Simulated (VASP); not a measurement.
# NiTe2 (Melonite) (P-3m1) in VASP: further runs

The runs below take NiTe2 (Melonite) through single point, with PBEsol.

Everything below comes from runs of VASP 6.6.1. Logs are shortened: lines on timing, memory, paths and dates and some standing lists are left out, and cuts for length are marked.

**1. The crystal as given**

The structure is trigonal, space group P-3m1 (No. 164). The conventional cell has a = 3.809 Å, b = 3.809 Å, c = 5.225 Å, α = 90.00°, β = 90.00°, γ = 120.00°. Ni (site symmetry -3m) has 6 Te at 2.56 Å as nearest neighbours. Around Te (site symmetry 3m) lie 3 Ni at 2.56 Å.

**2. Single point, PBEsol, collinear spin, typed start**

INCAR reads:

```
PREC = Accurate ; ENCUT = 520
EDIFF = 1E-7 ; ISMEAR = 1
SIGMA = 0.15 ; LREAL = False
LASPH = True ; NELM = 150
ALGO = Normal ; ISIF = 2
LWAVE = False ; LCHARG = False
ISPIN = 2 ; MAGMOM = 2 0 0
LORBIT = 11 ; LMAXMIX = 4
GGA = PS ; NBANDS = 22
```

KPOINTS reads:

```
regular mesh
0
Gamma
  8 8 5
```

POSCAR reads:

```
NiTe2
1.0
    3.8088179276      0.0000000000      0.0000000000
   -1.9044089638      3.2985330008      0.0000000000
    0.0000000000      0.0000000000      5.2254101431
Ni Te
1 2
Direct
    0.0000000000      0.0000000000      0.0000000000
    0.3333333333      0.6666666667      0.2500000000
    0.6666666667      0.3333333333      0.7500000000
```

Potentials or basis: VASP PAW PBE potentials, release 64 (Ni, Te).

Started as:

```bash
$ cat potpaw_PBE.64/Ni/POTCAR potpaw_PBE.64/Te/POTCAR > POTCAR
$ mpirun -np 1 vasp_std > vasp.out
```

OUTCAR:

```text
PREC = Accurate
   ENCUT = 520
   EDIFF = 1E-7
   ISMEAR = 1
   LREAL = False
   LASPH = True
   NELM = 150
   ISIF = 2
   ISPIN = 2
   LORBIT = 11
   GGA = PS

 ion  position               nearest neighbor table
   1  0.000  0.000  0.000-   2 2.56   3 2.56   3 2.56   2 2.56   3 2.56   2 2.56
   2  0.333  0.667  0.250-   1 2.56   1 2.56   1 2.56   3 3.41   3 3.41   3 3.41   3 3.41   3 3.41
                             3 3.41
   3  0.667  0.333  0.750-   1 2.56   1 2.56   1 2.56   2 3.41   2 3.41   2 3.41   2 3.41   2 3.41
                             2 3.41

  LATTYP: Found a hexagonal cell.
 ALAT       =     3.8088179276
 C/A-ratio  =     1.3719243719

  Lattice vectors:

 A1 = (   3.8088179276,   0.0000000000,   0.0000000000)
 A2 = (  -1.9044089638,   3.2985330008,   0.0000000000)
 A3 = (   0.0000000000,   0.0000000000,   5.2254101431)

Analysis of symmetry for initial positions (statically):
=====================================================================
 Subroutine PRICEL returns:
 Original cell was already a primitive cell.

 Routine SETGRP: Setting up the symmetry group for a
 hexagonal supercell.

 Subroutine GETGRP returns: Found 12 space group operations
 (whereof 12 operations were pure point group operations)
 out of a pool of 24 trial point group operations.

The static configuration has the point symmetry D_3d.

Analysis of symmetry for dynamics (positions and initial velocities):
=====================================================================
 Subroutine PRICEL returns:
 Original cell was already a primitive cell.

 Routine SETGRP: Setting up the symmetry group for a
 hexagonal supercell.

 Subroutine GETGRP returns: Found 12 space group operations
 (whereof 12 operations were pure point group operations)
 out of a pool of 24 trial point group operations.

The dynamic configuration has the point symmetry D_3d.

Analysis of structural, dynamic, and magnetic symmetry:
=====================================================================
 Subroutine PRICEL returns:
 Original cell was already a primitive cell.

 Routine SETGRP: Setting up the symmetry group for a
 hexagonal supercell.

 Subroutine GETGRP returns: Found 12 space group operations
 (whereof 12 operations were pure point group operations)
 out of a pool of 24 trial point group operations.

The overall configuration has the point symmetry D_3d.

 Subroutine INISYM returns: Found 12 space group operations
 (whereof 12 operations are pure point group operations),
 and found     1 'primitive' translations

----------------------------------------------------------------------------------------

                                     Primitive cell

  volume of cell :      65.6495

  direct lattice vectors                    reciprocal lattice vectors
     3.808817928  0.000000000  0.000000000     0.262548649  0.151582537  0.000000000
    -1.904408964  3.298533001  0.000000000     0.000000000  0.303165074  0.000000000
     0.000000000  0.000000000  5.225410143     0.000000000  0.000000000  0.191372538

  length of vectors
     3.808817928  3.808817856  5.225410143     0.303165068  0.303165074  0.191372538

  position of ions in fractional coordinates (direct lattice)
     0.000000000  0.000000000  0.000000000
     0.333333333  0.666666667  0.250000000
     0.666666667  0.333333333  0.750000000

  ion indices of the primitive-cell ions
   primitive index   ion index
                 1           1
                 2           2
                 3           3

----------------------------------------------------------------------------------------

 KPOINTS: regular mesh

Automatic generation of k-mesh.
 Grid dimensions read from file:
 generate k-points for:    8    8    5

 Generating k-lattice:

  Cartesian coordinates                     Fractional coordinates (reciprocal lattice)
     0.032818581  0.018947817  0.000000000     0.125000000  0.000000000  0.000000000
     0.000000000  0.037895634  0.000000000     0.000000000  0.125000000  0.000000000
     0.000000000  0.000000000  0.038274508     0.000000000  0.000000000  0.200000000

  Length of vectors
     0.037895633  0.037895634  0.038274508

  Shift w.r.t. Gamma in fractional coordinates (k-lattice)
     0.000000000  0.000000000  0.000000000

 Subroutine IBZKPT returns following result:
 ===========================================

 Found     40 irreducible k-points:

 Following reciprocal coordinates:
            Coordinates               Weight
  0.000000  0.000000  0.000000      1.000000
  0.125000  0.000000  0.000000      6.000000
  0.250000  0.000000  0.000000      6.000000
  0.375000  0.000000  0.000000      6.000000
  0.500000  0.000000  0.000000      3.000000
  0.125000  0.125000  0.000000      6.000000
[... 16 lines left out ...]
 -0.125000  0.500000  0.200000     12.000000
  0.250000  0.250000  0.200000     12.000000
 [... further k-points ...]
   k-points           NKPTS =     40   k-points in BZ     NKDIM =     40   number of bands    NBANDS=     22
   number of dos      NEDOS =    301   number of ions     NIONS =      3
   total plane-waves  NPLWV =  31360
   dimension x,y,z NGX =    28 NGY =   28 NGZ =   40
   dimension x,y,z NGXF=    56 NGYF=   56 NGZF=   80
   ions per type =               1   2
   NGX,Y,Z   is equivalent  to a cutoff of  12.22, 12.22, 12.73 a.u.
   NGXF,Y,Z  is equivalent  to a cutoff of  24.44, 24.44, 25.45 a.u.
 SYSTEM =  unknown system
   PREC   = accura    normal or accurate (medium, high low for compatibility)
   ISTART =      0    job   : 0-new  1-cont  2-samecut
   ICHARG =      2    charge: 1-file 2-atom 10-const
   ISPIN  =      2    spin polarized calculation?
   LNONCOLLINEAR =      F non collinear calculations
   LSORBIT =      F    spin-orbit coupling
   LASPH  =      T    aspherical Exc in radial PAW
   ENCUT  =  520.0 eV  38.22 Ry    6.18 a.u.   7.08  7.08  9.72*2*pi/ulx,y,z
   NELM   =    150;   NELMIN=  2; NELMDL= -5     # of ELM steps
   EDIFF  = 0.1E-06   stopping-criterion for ELM
   LREAL  =      F    real-space projection
   EDIFFG = 0.1E-05   stopping-criterion for IOM
   NSW    =      0    number of steps for IOM
   IBRION =     -1    ionic relax: 0-MD 1-quasi-New 2-CG
   NFREE  =      0    steps in history (QN), initial steepest desc. (CG)
   ISIF   =      2    stress and relaxation
   ISYM   =      2    0-nonsym 1-usesym 2-fastsym
   POTIM  = 0.5000    time-step for ionic-motion
   TEBEG  =    0.0;   TEEND  =   0.0 temperature during run
   PSTRESS=    0.0 pullay stress
   NELECT =      22.0000    total number of electrons
   NUPDOWN=      -1.0000    fix difference up-down
   EMIN   =  10.00;   EMAX   =-10.00  energy-range for DOS
   EFERMI =   0.00;   METHOD = LEGACY
   ISMEAR =     1;   SIGMA  =   0.15  broadening in eV -4-tet -1-fermi 0-gaus
   EFERMI_NEDOS =   21; number of points for ismear=-14 and -15
   IALGO  =     38    algorithm
   IMIX   =      4    mixing-type and parameters
     AMIX     =   0.40;   BMIX     =  1.00
     AMIX_MAG =   1.60;   BMIX_MAG =  1.00
  volume/ion in A,a.u.               =      21.88       147.67
  Fermi-wavevector in a.u.,A,eV,Ry     =   1.137117  2.148840 17.592818  1.293036
  Thomas-Fermi vector in A             =   2.273822
   LORBIT       =     11    0 simple, 1 ext, 2 COOP (PROOUT), +10 PAW based schemes
   GGA     = PS    functional components
   LHFCALC =     F    Hartree Fock is set to
   AEXX    =    0.0000 exact exchange contribution
   IVDW    =     0    specifies the selected vdW correction
   LEPSILON=     F    determine dielectric tensor
   LRPA    =     F    only Hartree local field effects (RPA)
 spin polarized calculation
 Methfessel and Paxton  Order N= 1 SIGMA  =   0.15
  energy-cutoff  :      520.00
  volume of cell :       65.65
 maximum number of plane-waves:      1793
   NGX = 15   NGY = 15   NGZ = 19

 number of electron      21.9999995 magnetization       0.0001688

 number of electron      21.9999995 magnetization      -0.0002588

 Free energy of the ion-electron system (eV)
  ---------------------------------------------------
  ext. energy  EPLUGINS =         0.00000000
  ---------------------------------------------------
  free energy    TOTEN  =       -13.97522814 eV

  energy without entropy =      -13.96969987  energy(sigma->0) =      -13.97338538

 E-fermi :   8.4861     XC(G=0): -10.7551

 val. band max:        8.4574605732   @ k =   0.0000   0.3750   0.4000
 cond. band min:       8.5039067662   @ k =   0.0000   0.1250   0.2000
 fundamental gap:      0.0464461930
 Fermi energy:         8.4860728685

 spin component 1

 k-point     1 :       0.0000    0.0000    0.0000
  band No.  band energies     occupation
      1      -5.5575      1.00000
      2      -2.0037      1.00000
      3       2.1613      1.00000
      4       4.7580      1.00000
      5       4.7580      1.00000
      6       6.2558      1.00000
[... 574 lines left out ...]
      6       5.2291      1.00000
[... 14 lines left out ...]
     21      20.7522      0.00000
     22      21.9544      0.00000

 [... further k-points ...]

 spin component 2

 k-point     1 :       0.0000    0.0000    0.0000
  band No.  band energies     occupation
      1      -5.5576      1.00000
      2      -2.0038      1.00000
      3       2.1613      1.00000
      4       4.7579      1.00000
      5       4.7579      1.00000
      6       6.2557      1.00000
[... 574 lines left out ...]
      6       5.2290      1.00000
[... 14 lines left out ...]
     21      20.7521      0.00000
     22      21.9544      0.00000

 [... further k-points ...]

------------------------ aborting loop because EDIFF is reached ----------------------------------------

  FORCE on cell =-STRESS in cart. coord.  units (eV):
  Direction    XX          YY          ZZ          XY          YZ          ZX
  --------------------------------------------------------------------------------------
  -------------------------------------------------------------------------------------
  Total        0.2866461      0.2866461     -0.2215862      0.0000000     -0.0000000      0.0000000
  in kB        6.9956032      6.9956029     -5.4078163      0.0000000     -0.0000000      0.0000000
  external PRESSURE =       2.8611299 kB  Pullay stress =       0.0000000 kB

 VOLUME and BASIS-vectors are now :
 -----------------------------------------------------------------------------
  energy-cutoff  :      520.00
  volume of cell :       65.65
      direct lattice vectors                 reciprocal lattice vectors
     3.808817928  0.000000000  0.000000000     0.262548649  0.151582537  0.000000000
    -1.904408964  3.298533001  0.000000000     0.000000000  0.303165074  0.000000000
     0.000000000  0.000000000  5.225410143     0.000000000  0.000000000  0.191372538

 POSITION                                       TOTAL-FORCE (eV/Angst)
 -----------------------------------------------------------------------------------
      0.00000      0.00000      0.00000        -0.000000     -0.000000      0.000000
     -0.00000      2.19902      1.30635         0.000000      0.000000      0.097621
      1.90441      1.09951      3.91906         0.000000     -0.000000     -0.097621
 -----------------------------------------------------------------------------------
    total drift:                               -0.000000     -0.000000     -0.000000

  FREE ENERGIE OF THE ION-ELECTRON SYSTEM (eV)
  ---------------------------------------------------
  free  energy   TOTEN  =       -13.9752281380 eV

  energy  without entropy=      -13.9696998668  energy(sigma->0) =      -13.97338538

 total charge

# of ion       s       p       d       tot
------------------------------------------
    1        0.454   0.527   8.420   9.401
    2        1.404   1.864   0.068   3.337
    3        1.404   1.864   0.068   3.337
--------------------------------------------------
tot          3.263   4.255   8.556  16.074

 magnetization (x)

# of ion       s       p       d       tot
------------------------------------------
    1       -0.000  -0.000  -0.000  -0.000
    2       -0.000  -0.000  -0.000  -0.000
    3       -0.000  -0.000  -0.000  -0.000
--------------------------------------------------
tot         -0.000  -0.000  -0.000  -0.000
```

It took 1.7 min on 1 thread of Intel Xeon Platinum 8488C (Sapphire Rapids), shared host; peak memory 0.26 GiB.

What came out:

```yaml
Free_energy: -13.9752 eV
Pressure: 0.3 GPa
Largest_force: 0.098 eV/Å
Band_gap_on_the_k_mesh: none (metal or under the smearing width)
Net_moment: 0.00 μB per cell
Valence_electrons_inside_the_program's_atomic_spheres: Ni 9.40; Te 3.34
```

Forces in eV/Å, atoms in the order of the input:
```
Ni   0.000  0.000  0.000
Te   0.000  0.000  0.098
Te   0.000  0.000 -0.098
```

Caveat: the starting moments collapsed, and a magnetic state may lie lower; the PAW data sets were made with another functional, which shifts forces and pressure a little. Spin-orbit coupling is left out, which matters for the levels of Te.

**3. Single point, PBEsol, collinear spin, typed start**

This run uses another cell than the first one, of 22.79 Å³/atom, 1.042 times its volume.

INCAR reads:

```
ALGO = Normal
EDIFF = 1E-6
ENCUT = 520
GGA = PS
ISIF = 2
ISMEAR = 1
ISPIN = 2
LASPH = True
LCHARG = False
LMAXMIX = 4
LORBIT = 11
LREAL = False
LWAVE = False
MAGMOM = 2 0 0
NBANDS = 22
NELM = 150
PREC = Accurate
SIGMA = 0.15
```

KPOINTS reads:

```
k-points
0
Gamma
  8 8 5
```

POSCAR reads:

```
NiTe2
1.0
    3.8610000000      0.0000000000      0.0000000000
   -1.9305000000      3.3437240000      0.0000000000
    0.0000000000      0.0000000000      5.2970000000
Ni Te
1 2
Direct
    0.0000000000      0.0000000000      0.0000000000
    0.3333333333      0.6666666667      0.2500000000
    0.6666666667      0.3333333333      0.7500000000
```

Potentials or basis: VASP PAW PBE potentials, release 64 (Ni, Te).

Started as:

```bash
$ cat potpaw_PBE.64/Ni/POTCAR potpaw_PBE.64/Te/POTCAR > POTCAR
$ mpirun -np 1 vasp_std > vasp.out
```

Run time: 1.8 min. Hardware: 1 thread of Intel Xeon Platinum 8488C (Sapphire Rapids), shared host; peak memory 0.27 GiB.

Results (log left out):

- Free energy: -13.9500 eV
- Pressure: -3.1 GPa
- Largest force: 0.190 eV/Å
- Band gap on the k mesh: none (metal or under the smearing width)
- Net moment: 0.00 μB per cell
- Valence electrons inside the program's atomic spheres: Ni 9.32; Te 3.31

Forces on the atoms (eV/Å):
```
Ni   0.000  0.000  0.000
Te   0.000  0.000 -0.190
Te   0.000  0.000  0.190
```

Stress tensor (GPa, compression positive):
```
-2.94  0.00  0.00
 0.00 -2.94  0.00
 0.00  0.00 -3.50
```

Levels at points of the mesh, in eV from the Fermi level:
Spin up:
| k point | band 8 | band 9 | band 10 | band 11 | band 12 | band 13 | band 14 | band 15 |
| --- | --- | --- | --- | --- | --- | --- | --- | --- |
| (0.00, 0.00, 0.00) | -1.62 | 0.35 | 0.35 | 0.97 | 0.97 | 2.34 | 3.57 | 5.44 |
| (0.50, 0.00, 0.00) | -2.83 | -1.91 | -1.88 | -1.72 | -0.01 | 2.03 | 3.29 | 5.78 |
Spin down:
| k point | band 9 | band 10 | band 11 | band 12 | band 13 | band 14 |
| --- | --- | --- | --- | --- | --- | --- |
| (0.00, 0.00, 0.00) | 0.35 | 0.35 | 0.97 | 0.97 | 2.34 | 3.57 |
| (0.50, 0.00, 0.00) | -1.91 | -1.88 | -1.72 | -0.01 | 2.03 | 3.29 |

Caveat: the starting moments collapsed, and a magnetic state may lie lower; the PAW data sets were made with another functional, which shifts forces and pressure a little. The run has no spin-orbit coupling, so splittings on Te are missing.

(Continued in part 2 of 2.)
